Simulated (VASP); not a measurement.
# AlIr (Pm-3m) in VASP: single point with PBEsol

Aim: the single point of AlIr with PBEsol.

Program: VASP 6.6.1. These are calculated values, not measurements. Logs are shortened: lines on timing, memory, paths and dates and some standing lists are left out, and cuts for length are marked.

## (1) The cell of the first run

Symmetry: Pm-3m, No. 221, cubic system. Conventional cell: a = 2.837 Å, b = 2.837 Å, c = 2.837 Å, α = 90.00°, β = 90.00°, γ = 90.00°. Within 3.2 Å of Al (site symmetry m-3m) lie 8 Ir at 2.46 Å and 6 Al at 2.84 Å. Within 3.2 Å of Ir (site symmetry m-3m) lie 8 Al at 2.46 Å and 6 Ir at 2.84 Å.

## (2) Single point, PBEsol

Contents of INCAR:

```
SYSTEM = AlIr
  ALGO = Normal
  EDIFF = 1E-7
  ENCUT = 520
  GGA = PS
  ISIF = 2
  ISMEAR = -1
  LASPH = .True.
  LCHARG = .False.
  LREAL = .False.
  LWAVE = .False.
  NBANDS = 13
  NELM = 80
  PREC = Accurate
  SIGMA = 0.05
```

Contents of KPOINTS:

```
k-points
0
Gamma
  18 18 18
  0 0 0
```

Contents of POSCAR:

```
AlIr
1.0
    2.8366466939      0.0000000000      0.0000000000
    0.0000000000      2.8366466939      0.0000000000
    0.0000000000      0.0000000000      2.8366466939
Al Ir
1 1
Direct
    0.0000000000      0.0000000000      0.0000000000
    0.5000000000      0.5000000000      0.5000000000
```

Potentials or basis: VASP PAW PBE potentials, release 64 (Al, Ir).

Launch:

```bash
cat potpaw_PBE.64/Al/POTCAR potpaw_PBE.64/Ir/POTCAR > POTCAR
mpirun -np 1 vasp_std > vasp.out
```

OUTCAR:

```text
SYSTEM = AlIr
   EDIFF = 1E-7
   ENCUT = 520
   GGA = PS
   ISIF = 2
   ISMEAR = -1
   LASPH = .True.
   LREAL = .False.
   NELM = 80
   PREC = Accurate

 ion  position               nearest neighbor table
   1  0.000  0.000  0.000-   2 2.46   2 2.46   2 2.46   2 2.46   2 2.46   2 2.46   2 2.46   2 2.46

   2  0.500  0.500  0.500-   1 2.46   1 2.46   1 2.46   1 2.46   1 2.46   1 2.46   1 2.46   1 2.46

  LATTYP: Found a simple cubic cell.
 ALAT       =     2.8366466939

  Lattice vectors:

 A1 = (   2.8366466939,   0.0000000000,   0.0000000000)
 A2 = (   0.0000000000,   2.8366466939,   0.0000000000)
 A3 = (   0.0000000000,   0.0000000000,   2.8366466939)

Analysis of symmetry for initial positions (statically):
=====================================================================
 Subroutine PRICEL returns:
 Original cell was already a primitive cell.

 Routine SETGRP: Setting up the symmetry group for a
 simple cubic supercell.

 Subroutine GETGRP returns: Found 48 space group operations
 (whereof 48 operations were pure point group operations)
 out of a pool of 48 trial point group operations.

The static configuration has the point symmetry O_h .

Analysis of symmetry for dynamics (positions and initial velocities):
=====================================================================
 Subroutine PRICEL returns:
 Original cell was already a primitive cell.

 Routine SETGRP: Setting up the symmetry group for a
 simple cubic supercell.

 Subroutine GETGRP returns: Found 48 space group operations
 (whereof 48 operations were pure point group operations)
 out of a pool of 48 trial point group operations.

The dynamic configuration has the point symmetry O_h .

 Subroutine INISYM returns: Found 48 space group operations
 (whereof 48 operations are pure point group operations),
 and found     1 'primitive' translations

----------------------------------------------------------------------------------------

                                     Primitive cell

  volume of cell :      22.8253

  direct lattice vectors                    reciprocal lattice vectors
     2.836646694  0.000000000  0.000000000     0.352528922  0.000000000  0.000000000
     0.000000000  2.836646694  0.000000000     0.000000000  0.352528922  0.000000000
     0.000000000  0.000000000  2.836646694     0.000000000  0.000000000  0.352528922

  length of vectors
[... 83 lines left out ...]
   LREAL  =      F    real-space projection
   EDIFFG = 0.1E-05   stopping-criterion for IOM
   NSW    =      0    number of steps for IOM
   IBRION =     -1    ionic relax: 0-MD 1-quasi-New 2-CG
   NFREE  =      0    steps in history (QN), initial steepest desc. (CG)
   ISIF   =      2    stress and relaxation
   ISYM   =      2    0-nonsym 1-usesym 2-fastsym
   POTIM  = 0.5000    time-step for ionic-motion
   TEBEG  =    0.0;   TEEND  =   0.0 temperature during run
   PSTRESS=    0.0 pullay stress
   NELECT =      12.0000    total number of electrons
   NUPDOWN=      -1.0000    fix difference up-down
   EMIN   =  10.00;   EMAX   =-10.00  energy-range for DOS
   EFERMI =   0.00;   METHOD = LEGACY
   ISMEAR =    -1;   SIGMA  =   0.05  broadening in eV -4-tet -1-fermi 0-gaus
   EFERMI_NEDOS =   21; number of points for ismear=-14 and -15
   IALGO  =     38    algorithm
   IMIX   =      4    mixing-type and parameters
     AMIX     =   0.40;   BMIX     =  1.00
     AMIX_MAG =   1.60;   BMIX_MAG =  1.00
  volume/ion in A,a.u.               =      11.41        77.02
  Fermi-wavevector in a.u.,A,eV,Ry     =   1.321285  2.496868 23.752988  1.745795
  Thomas-Fermi vector in A             =   2.451050
   LORBIT       =      0    0 simple, 1 ext, 2 COOP (PROOUT), +10 PAW based schemes
   GGA     = PS    functional components
   LHFCALC =     F    Hartree Fock is set to
   AEXX    =    0.0000 exact exchange contribution
   IVDW    =     0    specifies the selected vdW correction
   LEPSILON=     F    determine dielectric tensor
   LRPA    =     F    only Hartree local field effects (RPA)
 non-spin polarized calculation
  energy-cutoff  :      520.00
  volume of cell :       22.83
 maximum number of plane-waves:       632
 NGX is ok and might be reduce to    24
   NGX = 11   NGY = 11   NGZ = 11

 number of electron      11.9999999 magnetization

 Free energy of the ion-electron system (eV)
  ---------------------------------------------------
  ext. energy  EPLUGINS =         0.00000000
  ---------------------------------------------------
  free energy    TOTEN  =       -15.19961160 eV

  energy without entropy =      -15.19681287  energy(sigma->0) =      -15.19821223

 E-fermi :  13.5441     XC(G=0): -13.5763

 val. band max:       13.5439758036   @ k =   0.5000   0.3889   0.0000
 cond. band min:      13.5502234047   @ k =   0.4444   0.4444   0.3889
 fundamental gap:      0.0062476011
 Fermi energy:        13.5440542878

 k-point     1 :       0.0000    0.0000    0.0000
  band No.  band energies     occupation
      1      -0.5182      2.00000
      2       6.0507      2.00000
      3       6.0507      2.00000
      4      11.2772      2.00000
      5      11.2772      2.00000
      6      11.2772      2.00000
      7      18.0811      0.00000
      8      18.0811      0.00000
      9      18.0811      0.00000
     10      23.9152      0.00000
     11      23.9152      0.00000
     12      27.6792      0.00000
     13      32.4677      0.00000
[... 354 lines left out ...]
  band No.  band energies     occupation
      1       2.0389      2.00000
      2       6.3028      2.00000
      3       6.9411      2.00000
      4       9.0844      2.00000
      5       9.3675      2.00000
      6      11.1996      2.00000
      7      14.3122      0.00000
      8      19.6282      0.00000
      9      20.8044      0.00000
     10      22.1640      0.00000
     11      27.0545      0.00000
     12      27.6715      0.00000
     13      28.2919      0.00000

 [... further k-points ...]
[... 5 lines left out ...]
  --------------------------------------------------------------------------------------
  -------------------------------------------------------------------------------------
  Total        8.0615724      8.0615724      8.0615724     -0.0000000      0.0000000     -0.0000000
  in kB      565.8672991    565.8672991    565.8672991     -0.0000000      0.0000000     -0.0000000
  external PRESSURE =     565.8672991 kB  Pullay stress =       0.0000000 kB

 VOLUME and BASIS-vectors are now :
 -----------------------------------------------------------------------------
  energy-cutoff  :      520.00
  volume of cell :       22.83
      direct lattice vectors                 reciprocal lattice vectors
     2.836646694  0.000000000  0.000000000     0.352528922  0.000000000  0.000000000
     0.000000000  2.836646694  0.000000000     0.000000000  0.352528922  0.000000000
     0.000000000  0.000000000  2.836646694     0.000000000  0.000000000  0.352528922

 POSITION                                       TOTAL-FORCE (eV/Angst)
 -----------------------------------------------------------------------------------
      0.00000      0.00000      0.00000         0.000000      0.000000      0.000000
      1.41832      1.41832      1.41832         0.000000      0.000000      0.000000
 -----------------------------------------------------------------------------------
    total drift:                                0.000000     -0.000000     -0.000000

  FREE ENERGIE OF THE ION-ELECTRON SYSTEM (eV)
  ---------------------------------------------------
  free  energy   TOTEN  =       -15.1996115959 eV

  energy  without entropy=      -15.1968128653  energy(sigma->0) =      -15.19821223
```

OSZICAR:

```text
N       E                     dE             d eps       ncg     rms          rms(c)
DAV:   1     0.630965180382E+02    0.63097E+02   -0.52987E+03  5800   0.837E+02
DAV:   2    -0.137843730129E+02   -0.76881E+02   -0.68363E+02  5975   0.206E+02
DAV:   3    -0.160034545220E+02   -0.22191E+01   -0.22048E+01  7383   0.393E+01
DAV:   4    -0.160342228137E+02   -0.30768E-01   -0.30760E-01  6395   0.449E+00
DAV:   5    -0.160351198670E+02   -0.89705E-03   -0.89704E-03  7478   0.808E-01    0.206E+01
DAV:   6    -0.153019308891E+02    0.73319E+00   -0.22660E+00  7025   0.158E+01    0.532E+00
DAV:   7    -0.152281009007E+02    0.73830E-01   -0.36582E-02  6310   0.174E+00    0.287E+00
DAV:   8    -0.151998136787E+02    0.28287E-01   -0.75844E-03  6745   0.519E-01    0.344E-01
DAV:   9    -0.151996057752E+02    0.20790E-03   -0.31543E-04  7529   0.136E-01    0.142E-01
DAV:  10    -0.151996109960E+02   -0.52209E-05   -0.16779E-05  7176   0.333E-02    0.801E-03
DAV:  11    -0.151996115370E+02   -0.54095E-06   -0.49047E-07  7065   0.602E-03    0.380E-03
DAV:  12    -0.151996115959E+02   -0.58854E-07   -0.14211E-08  4470   0.103E-03
   1 F= -.15199612E+02 E0= -.15198212E+02  d E =-.279873E-02
```

Wall time 36 s (1 thread of Intel Xeon 6975P-C, shared host); peak memory 0.2 GiB.

Results:

```yaml
Free_energy: -15.1996 eV
Pressure: 56.6 GPa
Band_gap_on_the_k_mesh: zero (band 6 reaches 15.20 eV, above the bottom of band 7 at 13.28 eV)
```

Levels at points of the mesh, in eV from the Fermi level:
| k point | band 2 | band 3 | band 4 | band 5 | band 6 | band 7 | band 8 | band 9 | band 10 | band 11 |
| --- | --- | --- | --- | --- | --- | --- | --- | --- | --- | --- |
| (0.00, 0.00, 0.00) | -7.49 | -7.49 | -2.27 | -2.27 | -2.27 | 4.54 | 4.54 | 4.54 | 10.37 | 10.37 |
| (0.50, 0.00, 0.00) | -8.22 | -6.50 | -4.70 | -4.70 | -1.88 | 0.40 | 5.24 | 9.47 | 9.47 | 12.47 |
| (0.50, 0.50, 0.00) | -7.16 | -4.22 | -4.22 | -3.97 | -3.97 | -0.27 | 2.80 | 6.64 | 9.91 | 13.24 |
| (0.50, 0.50, 0.50) | -8.39 | -8.39 | -0.12 | -0.12 | 1.57 | 1.80 | 1.80 | 1.80 | 8.12 | 8.96 |

Caveat: the PAW data sets were made with another functional, which shifts forces and pressure a little; spin-orbit coupling is left out, which moves the levels of the heavy elements.
